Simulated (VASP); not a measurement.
# Sr3Mg (Pm) in VASP: notebook, part 2 of 2

VASP 6.6.1. Earlier steps stand in the parts before.

### Step 3. Single point, PBE (Mg replaced by Cd, lengths x 1.002, strained and moved within the space group)

Input file INCAR:

```
SYSTEM = Sr3Cd
PREC = Accurate
ENCUT = 520
EDIFF = 1E-6
ISMEAR = 0
SIGMA = 0.1
LREAL = .FALSE.
LASPH = .TRUE.
NELM = 80
ALGO = Fast
ISIF = 2
LWAVE = .FALSE.
LCHARG = .FALSE.
GGA = PE
NBANDS = 29
```

Input file KPOINTS:

```
regular mesh
0
G
  4 4 4
  0 0 0
```

Input file POSCAR:

```
Sr3Cd
1.0
    4.1020149853      0.0000000000      0.0000000000
    0.0000000000      6.1245761683      0.0000000000
    0.0000000000      0.0000000000      6.6962310052
Sr Cd
3 1
Direct
    0.0000000000      0.0000000000      0.0031675968
    0.5000000000      0.0000000000      0.4914486913
    0.5000000000      0.5000000000      0.8409672513
    0.0000000000      0.5000000000      0.3310824607
```

Potentials or basis: VASP PAW PBE potentials, release 64 (Sr_sv, Cd).

On the command line:

```sh
$ cat potpaw_PBE.64/Sr_sv/POTCAR potpaw_PBE.64/Cd/POTCAR > POTCAR
$ mpirun -np 1 vasp_std > vasp.out
```

OUTCAR:

```text
SYSTEM = Sr3Cd
   PREC = Accurate
   ENCUT = 520
   EDIFF = 1E-6
   ISMEAR = 0
   LREAL = .FALSE.
   LASPH = .TRUE.
   NELM = 80
   ISIF = 2
   GGA = PE

 ion  position               nearest neighbor table
   1  0.000  0.000  0.003-   4 3.77   4 3.77   3 3.84   3 3.84   3 3.84   3 3.84   2 3.86   2 3.86
                             2 3.99   2 3.99
   2  0.500  0.000  0.491-   4 3.84   4 3.84   4 3.84   4 3.84   3 3.85   3 3.85   1 3.86   1 3.86
                             1 3.99   1 3.99
   3  0.500  0.500  0.841-   1 3.84   1 3.84   1 3.84   1 3.84   2 3.85   2 3.85   4 3.87   4 3.87
[... 978 lines left out ...]
  -------------------------------------------------------------------------------------
  Total        0.3137461      1.3497495      0.2682120      0.0000000      0.0000000      0.0000000
  in kB        2.9880313     12.8546435      2.5543775      0.0000000      0.0000000      0.0000000
  external PRESSURE =       6.1323508 kB  Pullay stress =       0.0000000 kB

 VOLUME and BASIS-vectors are now :
 -----------------------------------------------------------------------------
  energy-cutoff  :      520.00
  volume of cell :      168.23
      direct lattice vectors                 reciprocal lattice vectors
     4.102014985  0.000000000  0.000000000     0.243782630  0.000000000  0.000000000
     0.000000000  6.124576168  0.000000000     0.000000000  0.163276604  0.000000000
     0.000000000  0.000000000  6.696231005     0.000000000  0.000000000  0.149337739

 POSITION                                       TOTAL-FORCE (eV/Angst)
 -----------------------------------------------------------------------------------
      0.00000      0.00000      0.02121         0.000000      0.000000      0.205849
      2.05101      0.00000      3.29085         0.000000      0.000000     -0.268302
      2.05101      3.06229      5.63131         0.000000      0.000000      0.028054
      0.00000      3.06229      2.21700         0.000000      0.000000      0.034398
 -----------------------------------------------------------------------------------
    total drift:                                0.000000     -0.000000      0.000746

  FREE ENERGIE OF THE ION-ELECTRON SYSTEM (eV)
  ---------------------------------------------------
  free  energy   TOTEN  =        -5.7134250410 eV

  energy  without entropy=       -5.6884236666  energy(sigma->0) =       -5.70092435
```

OSZICAR:

```text
N       E                     dE             d eps       ncg     rms          rms(c)
DAV:   1     0.274981824017E+03    0.27498E+03   -0.20011E+04  1566   0.129E+03
DAV:   2     0.148465027472E+02   -0.26014E+03   -0.25487E+03  1714   0.312E+02
DAV:   3    -0.503903540343E+01   -0.19886E+02   -0.19657E+02  2495   0.660E+01
DAV:   4    -0.590177518864E+01   -0.86274E+00   -0.85718E+00  2245   0.107E+01
DAV:   5    -0.592971919443E+01   -0.27944E-01   -0.27938E-01  2210   0.179E+00    0.237E+01
RMM:   6    -0.570750357027E+01    0.22222E+00   -0.54887E-01  1692   0.346E+00    0.125E+01
RMM:   7    -0.571539247737E+01   -0.78889E-02   -0.20835E-01  2067   0.210E+00    0.174E+00
RMM:   8    -0.571236772114E+01    0.30248E-02   -0.35669E-02  2162   0.980E-01    0.458E-01
RMM:   9    -0.571312928973E+01   -0.76157E-03   -0.97999E-03  2408   0.363E-01    0.155E-01
RMM:  10    -0.571329650504E+01   -0.16722E-03   -0.19753E-03  2571   0.156E-01    0.786E-02
RMM:  11    -0.571337388869E+01   -0.77384E-04   -0.77575E-04  2657   0.945E-02    0.303E-02
RMM:  12    -0.571340048070E+01   -0.26592E-04   -0.30146E-04  2798   0.569E-02    0.984E-03
RMM:  13    -0.571341333031E+01   -0.12850E-04   -0.12932E-04  2723   0.329E-02    0.830E-03
RMM:  14    -0.571341962184E+01   -0.62915E-05   -0.57630E-05  2421   0.220E-02    0.467E-03
RMM:  15    -0.571342279505E+01   -0.31732E-05   -0.28723E-05  2255   0.159E-02    0.239E-03
RMM:  16    -0.571342406357E+01   -0.12685E-05   -0.15320E-05  2086   0.116E-02    0.278E-03
RMM:  17    -0.571342504100E+01   -0.97743E-06   -0.78958E-06  1812   0.851E-03
   1 F= -.57134250E+01 E0= -.57009244E+01  d E =-.250014E-01
```

Run time: 1.7 min. Hardware: 1 thread of AMD EPYC 9R45 (Zen 5), shared host; peak memory 0.3 GiB.

Results:

* Free energy: -5.7134 eV
* Pressure: 0.6 GPa
* Largest force: 0.268 eV/Å
* Band gap on the k mesh: none (metal or under the smearing width)

Forces on the atoms (eV/Å):
```
Sr   0.000  0.000  0.206
Sr   0.000  0.000 -0.268
Sr   0.000  0.000  0.028
Cd   0.000  0.000  0.034
```

Stress tensor (GPa, compression positive):
```
0.30 0.00 0.00
0.00 1.29 0.00
0.00 0.00 0.26
```

Levels at points of the mesh, in eV from the Fermi level:
| k point | band 18 | band 19 | band 20 | band 21 | band 22 | band 23 | band 24 | band 25 |
| --- | --- | --- | --- | --- | --- | --- | --- | --- |
| (0.00, 0.00, 0.00) | -4.79 | -1.86 | -0.87 | -0.30 | -0.09 | 0.47 | 0.64 | 2.31 |
| (0.50, 0.00, 0.00) | -2.87 | -1.75 | -0.30 | -0.11 | -0.04 | 0.63 | 0.75 | 1.12 |
| (0.00, 0.50, 0.00) | -4.12 | -2.87 | -0.93 | -0.53 | 0.14 | 0.63 | 1.60 | 1.66 |
| (0.50, 0.50, 0.00) | -2.69 | -1.18 | -0.98 | -0.11 | -0.07 | 0.52 | 0.71 | 0.82 |
| (0.00, 0.00, 0.50) | -4.26 | -3.00 | -0.48 | -0.29 | 0.08 | 0.86 | 1.08 | 1.69 |
| (0.50, 0.00, 0.50) | -2.86 | -1.30 | -0.83 | -0.50 | -0.15 | 0.64 | 0.65 | 0.72 |
| (0.00, 0.50, 0.50) | -3.80 | -2.14 | -2.02 | -1.55 | 1.07 | 1.10 | 1.38 | 1.57 |
| (0.50, 0.50, 0.50) | -2.84 | -0.86 | -0.80 | -0.42 | 0.12 | 0.20 | 0.20 | 0.86 |

Caveat: the k mesh is coarse (spacing up to 0.38 Å⁻¹), so the values aren't converged.

### Step 4. Single point, PBE (Mg replaced by Cd, lengths x 1.002, strained and moved within the space group)

Input file INCAR:

```
  PREC = Accurate
  ENCUT = 520
  EDIFF = 1E-6
  ISMEAR = 0
  SIGMA = 0.1
  LREAL = F
  LASPH = T
  NELM = 100
  ALGO = Fast
  ISIF = 2
  LWAVE = F
  LCHARG = F
  GGA = PE
  NBANDS = 29
```

Input file KPOINTS:

```
Automatic mesh
0
Gamma
  10 8 6
```

POSCAR is that of step 3.

On the command line:

```sh
$ cat potpaw_PBE.64/Sr_sv/POTCAR potpaw_PBE.64/Cd/POTCAR > POTCAR
$ mpirun -np 1 vasp_std > vasp.out
```

It took 7 min on 1 thread of AMD EPYC 9R45 (Zen 5), shared host; peak memory 0.61 GiB.

The run converged. Its results:

| Item | Value |
| --- | --- |
| Free energy | -5.7321 eV |
| Pressure | 0.6 GPa |
| Largest force | 0.306 eV/Å |
| Band gap on the k mesh | none (metal or under the smearing width) |

Forces in eV/Å, atoms in the order of the input:
```
Sr   0.000  0.000  0.209
Sr   0.000  0.000 -0.306
Sr   0.000  0.000  0.034
Cd   0.000  0.000  0.063
```

Stress tensor (GPa, compression positive):
```
 0.93  0.00  0.00
 0.00  0.96  0.00
 0.00  0.00 -0.03
```

Levels at points of the mesh, in eV from the Fermi level:
| k point | band 18 | band 19 | band 20 | band 21 | band 22 | band 23 | band 24 | band 25 |
| --- | --- | --- | --- | --- | --- | --- | --- | --- |
| (0.00, 0.00, 0.00) | -4.74 | -1.83 | -0.84 | -0.27 | -0.03 | 0.51 | 0.66 | 2.34 |
| (0.50, 0.00, 0.00) | -2.82 | -1.70 | -0.26 | -0.09 | 0.00 | 0.65 | 0.79 | 1.18 |
| (0.00, 0.50, 0.00) | -4.06 | -2.84 | -0.91 | -0.49 | 0.19 | 0.66 | 1.64 | 1.68 |
| (0.50, 0.50, 0.00) | -2.64 | -1.13 | -0.95 | -0.08 | -0.02 | 0.56 | 0.74 | 0.86 |
| (0.00, 0.00, 0.50) | -4.20 | -2.97 | -0.45 | -0.23 | 0.12 | 0.88 | 1.11 | 1.72 |
| (0.50, 0.00, 0.50) | -2.80 | -1.25 | -0.81 | -0.47 | -0.11 | 0.68 | 0.68 | 0.77 |
| (0.00, 0.50, 0.50) | -3.74 | -2.09 | -1.99 | -1.53 | 1.10 | 1.13 | 1.40 | 1.61 |
| (0.50, 0.50, 0.50) | -2.78 | -0.83 | -0.75 | -0.39 | 0.15 | 0.24 | 0.24 | 0.89 |

### Step 5. Summary

```tsv
potentials or basis	cell	k mesh	further INCAR settings	mesh quality	gap on the mesh (eV)	pressure (GPa)	largest force (eV/Å)
VASP PAW PBE potentials, release 64 (Sr_sv, Mg)	strained and moved within a subgroup	10 × 8 × 6	ALGO = Fast; EDIFF = 1e-06; NBANDS = 24	not flagged	none	-0.2	0.45
VASP PAW PBE potentials, release 64 (Sr_sv, Cd)	Mg replaced by Cd, lengths x 1.002, strained and moved within the space group	4 × 4 × 4	ALGO = Fast; EDIFF = 1e-06; NBANDS = 29	coarse	none	0.6	0.27
VASP PAW PBE potentials, release 64 (Sr_sv, Cd)	Mg replaced by Cd, lengths x 1.002, strained and moved within the space group	10 × 8 × 6	ALGO = Fast; EDIFF = 1e-06; NBANDS = 29	not flagged	none	0.6	0.31
```

Alike in all rows: task single point; level PBE; no spin polarisation; cutoff (eV) 520; smearing gaussian 0.1 eV.

Caveats: some runs use coarse meshes.

Total energies depend on the potentials used, so only differences within one code and one set of settings carry meaning.
